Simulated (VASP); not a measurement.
# Si64C64N (a cell with a defect) in VASP: single point with PBE

Aim: the single point of Si64C64N (a cell with a defect) with PBE.

Everything below comes from runs of VASP 6.6.1. Logs are shortened: lines on timing, memory, paths and dates and some standing lists are left out, and cuts for length are marked.

### Step 1. The cell of the first run

The cell holds a defect, 129 atoms: a = 12.388 Å, b = 12.388 Å, c = 12.388 Å, α = 60.00°, β = 60.00°, γ = 60.00°.

### Step 2. Single point, PBE

INCAR

```
SYSTEM = Si64C64N
PREC = Accurate
ENCUT = 520
EDIFF = 1E-6
ISMEAR = 0
SIGMA = 0.01
LREAL = Auto
LASPH = .True.
NELM = 120
ALGO = Normal
ISIF = 2
LWAVE = .False.
LCHARG = .True.
GGA = PE
LELF = .True.
LVHAR = .True.
NBANDS = 328
NELECT = 516.0
GGA_COMPAT = .False.
```

KPOINTS

```
Automatic mesh
0
Gamma
  1 1 1
  0.25 0.25 0.25
```

POSCAR

```
Si64C64N
1.0
    0.0000000000      8.7594100000      8.7594100000
    8.7594100000      0.0000000000      8.7594100000
    8.7594100000      8.7594100000      0.0000000000
Si C N
64 64 1
Direct
    0.1870030880      0.1866596112      0.1883357732
    0.1873638139      0.1861097381      0.4384300226
    0.1861914920      0.1872383120      0.6881017302
    0.1865893844      0.1869567010      0.9381570884
    0.1870287862      0.4361417990      0.1884068202
    0.1873051359      0.4361407689      0.4378430000
[... 121 lines left out ...]
    0.7466226735      0.7489962787      0.7478772422
    0.7091671119      0.7097594271      0.5428651728
```

Potentials or basis: VASP PAW PBE potentials, release 64 (Si, C, N).

On the command line:

```sh
cat potpaw_PBE.64/Si/POTCAR potpaw_PBE.64/C/POTCAR potpaw_PBE.64/N/POTCAR > POTCAR
mpirun -np 1 vasp_std > vasp.out
```

OUTCAR:

```text
SYSTEM = Si64C64N
   PREC = Accurate
   ENCUT = 520
   EDIFF = 1E-6
   ISMEAR = 0
   LREAL = Auto
   LASPH = .True.
   NELM = 120
   ISIF = 2
   GGA = PE
   NELECT = 516.0

 ion  position               nearest neighbor table
   1  0.187  0.187  0.188-  85 1.89  82 1.90  70 1.90  86 1.90  20 3.09   5 3.09  13 3.09   8 3.09
                            14 3.09  50 3.09  49 3.10  17 3.10   2 3.10  53 3.10  29 3.10   4 3.10
   2  0.187  0.186  0.438-  86 1.89  71 1.90  87 1.90  83 1.90  14 3.08  17 3.09  50 3.09   3 3.09
                             6 3.09  18 3.09  15 3.09   1 3.10   5 3.10  51 3.10  54 3.10  30 3.11
   3  0.186  0.187  0.688-  87 1.89  84 1.90  88 1.90  72 1.90  52 3.08  16 3.09   7 3.09   6 3.09
                             2 3.09  51 3.09  18 3.10  19 3.10   4 3.10  15 3.10  31 3.11  55 3.12
   4  0.187  0.187  0.938-  88 1.90  69 1.90  81 1.90  85 1.90  19 3.09   8 3.09  49 3.09  13 3.09
                             7 3.09  16 3.10  52 3.10  20 3.10   3 3.10  32 3.10  56 3.10   1 3.10
   5  0.187  0.436  0.188-  89 1.89  86 1.89  74 1.90  90 1.90  24 3.08  57 3.09   1 3.09   6 3.09
                            12 3.09  54 3.09  17 3.10  21 3.10   2 3.10   8 3.10  53 3.10   9 3.10
   6  0.187  0.436  0.438-  87 1.89  90 1.89  91 1.90  75 1.92  58 2.95  21 3.08  22 3.09  18 3.09
                             5 3.09   3 3.09   2 3.09   7 3.10  54 3.11  10 3.11  55 3.11   9 3.12
   7  0.186  0.437  0.688-  88 1.89  92 1.90  91 1.90  76 1.90  11 3.09   3 3.09  23 3.09  56 3.09
                             4 3.09  22 3.10  59 3.10  19 3.10   6 3.10   8 3.10  55 3.10  10 3.10
   8  0.186  0.436  0.939-  85 1.89  73 1.90  92 1.90  89 1.90  53 3.09  23 3.09   4 3.09  12 3.09
                            11 3.09   1 3.09  56 3.10  24 3.10  60 3.10   5 3.10  20 3.10   7 3.10
   9  0.192  0.686  0.184-  78 1.86  93 1.86  90 1.90  94 1.90  58 2.89  28 2.98  21 3.07  25 3.07
[... 51 lines left out ...]
  35  0.686  0.186  0.689- 120 1.89 104 1.89 116 1.90 119 1.90  39 3.07  34 3.08  47 3.08  38 3.09
                            63 3.09  48 3.09  20 3.09  19 3.10  51 3.10  36 3.10  23 3.10  50 3.11
  36  0.686  0.185  0.940- 120 1.89 101 1.89 117 1.90 113 1.90  39 3.07  33 3.08  48 3.09  17 3.09
                            40 3.09  64 3.09  45 3.09  20 3.10  52 3.10  35 3.10  24 3.10  51 3.11
  37  0.686  0.438  0.188- 118 1.89 121 1.89 106 1.89 122 1.90  34 3.07  38 3.07  40 3.07  33 3.08
                            25 3.08  44 3.08  41 3.09  56 3.10  53 3.10  21 3.10  49 3.10  22 3.10
  38  0.686  0.433  0.439- 119 1.86 123 1.87 122 1.89 107 1.90  42 2.93  34 2.99  37 3.07  22 3.08
                            50 3.08  35 3.09  23 3.10  53 3.11  41 3.11  54 3.12  26 3.12  39 3.12
  39  0.685  0.433  0.691- 120 1.88 108 1.89 124 1.91 123 1.91  42 3.02  43 3.06  35 3.07  36 3.07
                            51 3.08  24 3.08  23 3.09  55 3.11  40 3.12  38 3.12  54 3.13  27 3.13
  40  0.685  0.434  0.942- 117 1.87 124 1.88 105 1.89 121 1.90  43 2.94  33 3.02  21 3.07  37 3.07
                            52 3.08  36 3.09  24 3.09  56 3.10  44 3.11  39 3.12  55 3.12  28 3.13
  41  0.687  0.686  0.190- 122 1.89 110 1.89 125 1.90 126 1.94  42 3.00  37 3.09  25 3.09  53 3.09
                            29 3.10  48 3.10  60 3.10  26 3.11  44 3.11  57 3.11  38 3.11  45 3.11
  42  0.678  0.671  0.443- 129 1.78 123 1.84 111 1.86 126 1.90 127 2.52  38 2.93  26 2.96  41 3.00
                            39 3.02  27 3.06  54 3.07  30 3.12
  43  0.671  0.677  0.710- 129 1.75 112 1.84 124 1.86 128 1.90 127 2.58  28 2.92  40 2.94  44 2.99
                            27 3.02  39 3.06  31 3.06  55 3.12
  44  0.686  0.687  0.939- 109 1.89 121 1.89 125 1.90 128 1.93  43 2.99  25 3.08  37 3.08  32 3.09
[... 368 lines left out ...]
   IVDW    =     0    specifies the selected vdW correction
   LEPSILON=     F    determine dielectric tensor
   LRPA    =     F    only Hartree local field effects (RPA)
 non-spin polarized calculation
 Gauss-broadening in eV      SIGMA  =   0.01
  energy-cutoff  :      520.00
  volume of cell :     1344.17
 maximum number of plane-waves:     36152
 NGX is ok and might be reduce to    96
   NGX = 47   NGY = 47   NGZ = 47

 number of electron     516.0000021 magnetization

 Free energy of the ion-electron system (eV)
  ---------------------------------------------------
  ext. energy  EPLUGINS =         0.00000000
  ---------------------------------------------------
  free energy    TOTEN  =      -973.03425156 eV

  energy without entropy =     -973.03425156  energy(sigma->0) =     -973.03425156

 E-fermi :   8.5076     XC(G=0): -11.3002

 val. band max:        8.4617917251   @ k =   0.0000   0.0000  -0.2500
 cond. band min:       8.8808708817   @ k =   0.0000   0.0000  -0.2500
 fundamental gap:      0.4190791567
 Fermi energy:         8.5075660469

 k-point     1 :       0.2500    0.2500    0.2500
  band No.  band energies     occupation
      1     -10.5974      2.00000
      2      -7.1799      2.00000
      3      -6.6169      2.00000
      4      -6.3063      2.00000
      5      -6.2698      2.00000
      6      -6.1552      2.00000
[... 1081 lines left out ...]
    269      11.6036      0.00000
    270      11.6684      0.00000
 [bands above 270 left out]

------------------------ aborting loop because EDIFF is reached ----------------------------------------

  FORCE on cell =-STRESS in cart. coord.  units (eV):
  Direction    XX          YY          ZZ          XY          YZ          ZX
  --------------------------------------------------------------------------------------
  -------------------------------------------------------------------------------------
  Total        3.8516728     -4.6311430     13.9372388     -1.5116947     -1.6841954     -1.5503891
  in kB        4.5909801     -5.5200653     16.6124147     -1.8018561     -2.0074674     -1.8479777
  external PRESSURE =       5.2277765 kB  Pullay stress =       0.0000000 kB

 VOLUME and BASIS-vectors are now :
 -----------------------------------------------------------------------------
  energy-cutoff  :      520.00
  volume of cell :     1344.17
      direct lattice vectors                 reciprocal lattice vectors
     0.000000000  8.759410000  8.759410000    -0.057081470  0.057081470  0.057081470
     8.759410000  0.000000000  8.759410000     0.057081470 -0.057081470  0.057081470
     8.759410000  8.759410000  0.000000000     0.057081470  0.057081470 -0.057081470

 POSITION                                       TOTAL-FORCE (eV/Angst)
 -----------------------------------------------------------------------------------
      3.28474      3.28775      3.27306         0.015593      0.015638      0.012732
      5.47060      5.48158      3.27141         0.016671      0.017820      0.010565
      7.66746      7.65829      3.27102         0.017614      0.021943      0.030716
      9.85533      9.85212      3.27204         0.016764      0.017558      0.023854
      5.47068      3.28859      5.45861         0.014247      0.013085      0.011265
      7.65558      5.47593      5.46102         0.028731      0.029310      0.023210
[... 121 lines left out ...]
     13.11173     13.09094     13.10074        -0.013390     -0.021582     -0.002857
     10.97225     10.96706     12.42896        -0.255255     -0.231883     -0.203279
 -----------------------------------------------------------------------------------
    total drift:                                0.038093      0.051097     -0.277222

  FREE ENERGIE OF THE ION-ELECTRON SYSTEM (eV)
  ---------------------------------------------------
  free  energy   TOTEN  =      -973.0342515625 eV

  energy  without entropy=     -973.0342515625  energy(sigma->0) =     -973.03425156
```

stdout:

```text
POSCAR found type information on POSCAR SiC N
 POSCAR found :  3 types and     129 ions
 scaLAPACK will be used
 LDA part: xc-table for (Slater+PW92), standard interpolation
 POSCAR, INCAR and KPOINTS ok, starting setup
 FFT: planning ... GRIDC
 FFT: planning ... GRID_SOFT
 FFT: planning ... GRID
 WAVECAR not read
 entering main loop
 the old and the new charge density differ
 old charge density:   517.00000 new  516.00000
    0.702E+01
```

Wall time 2.8 h (1 thread of Intel Xeon 8259CL, shared host); peak memory 2.2 GiB.

Results:

- Free energy: -973.0343 eV
- Largest force: 0.400 eV/Å

Caveat: the cell carries a net charge on a neutralising background, which shifts energy and pressure; the cell is charged against a uniform background, so pressure and absolute levels hang on convention.
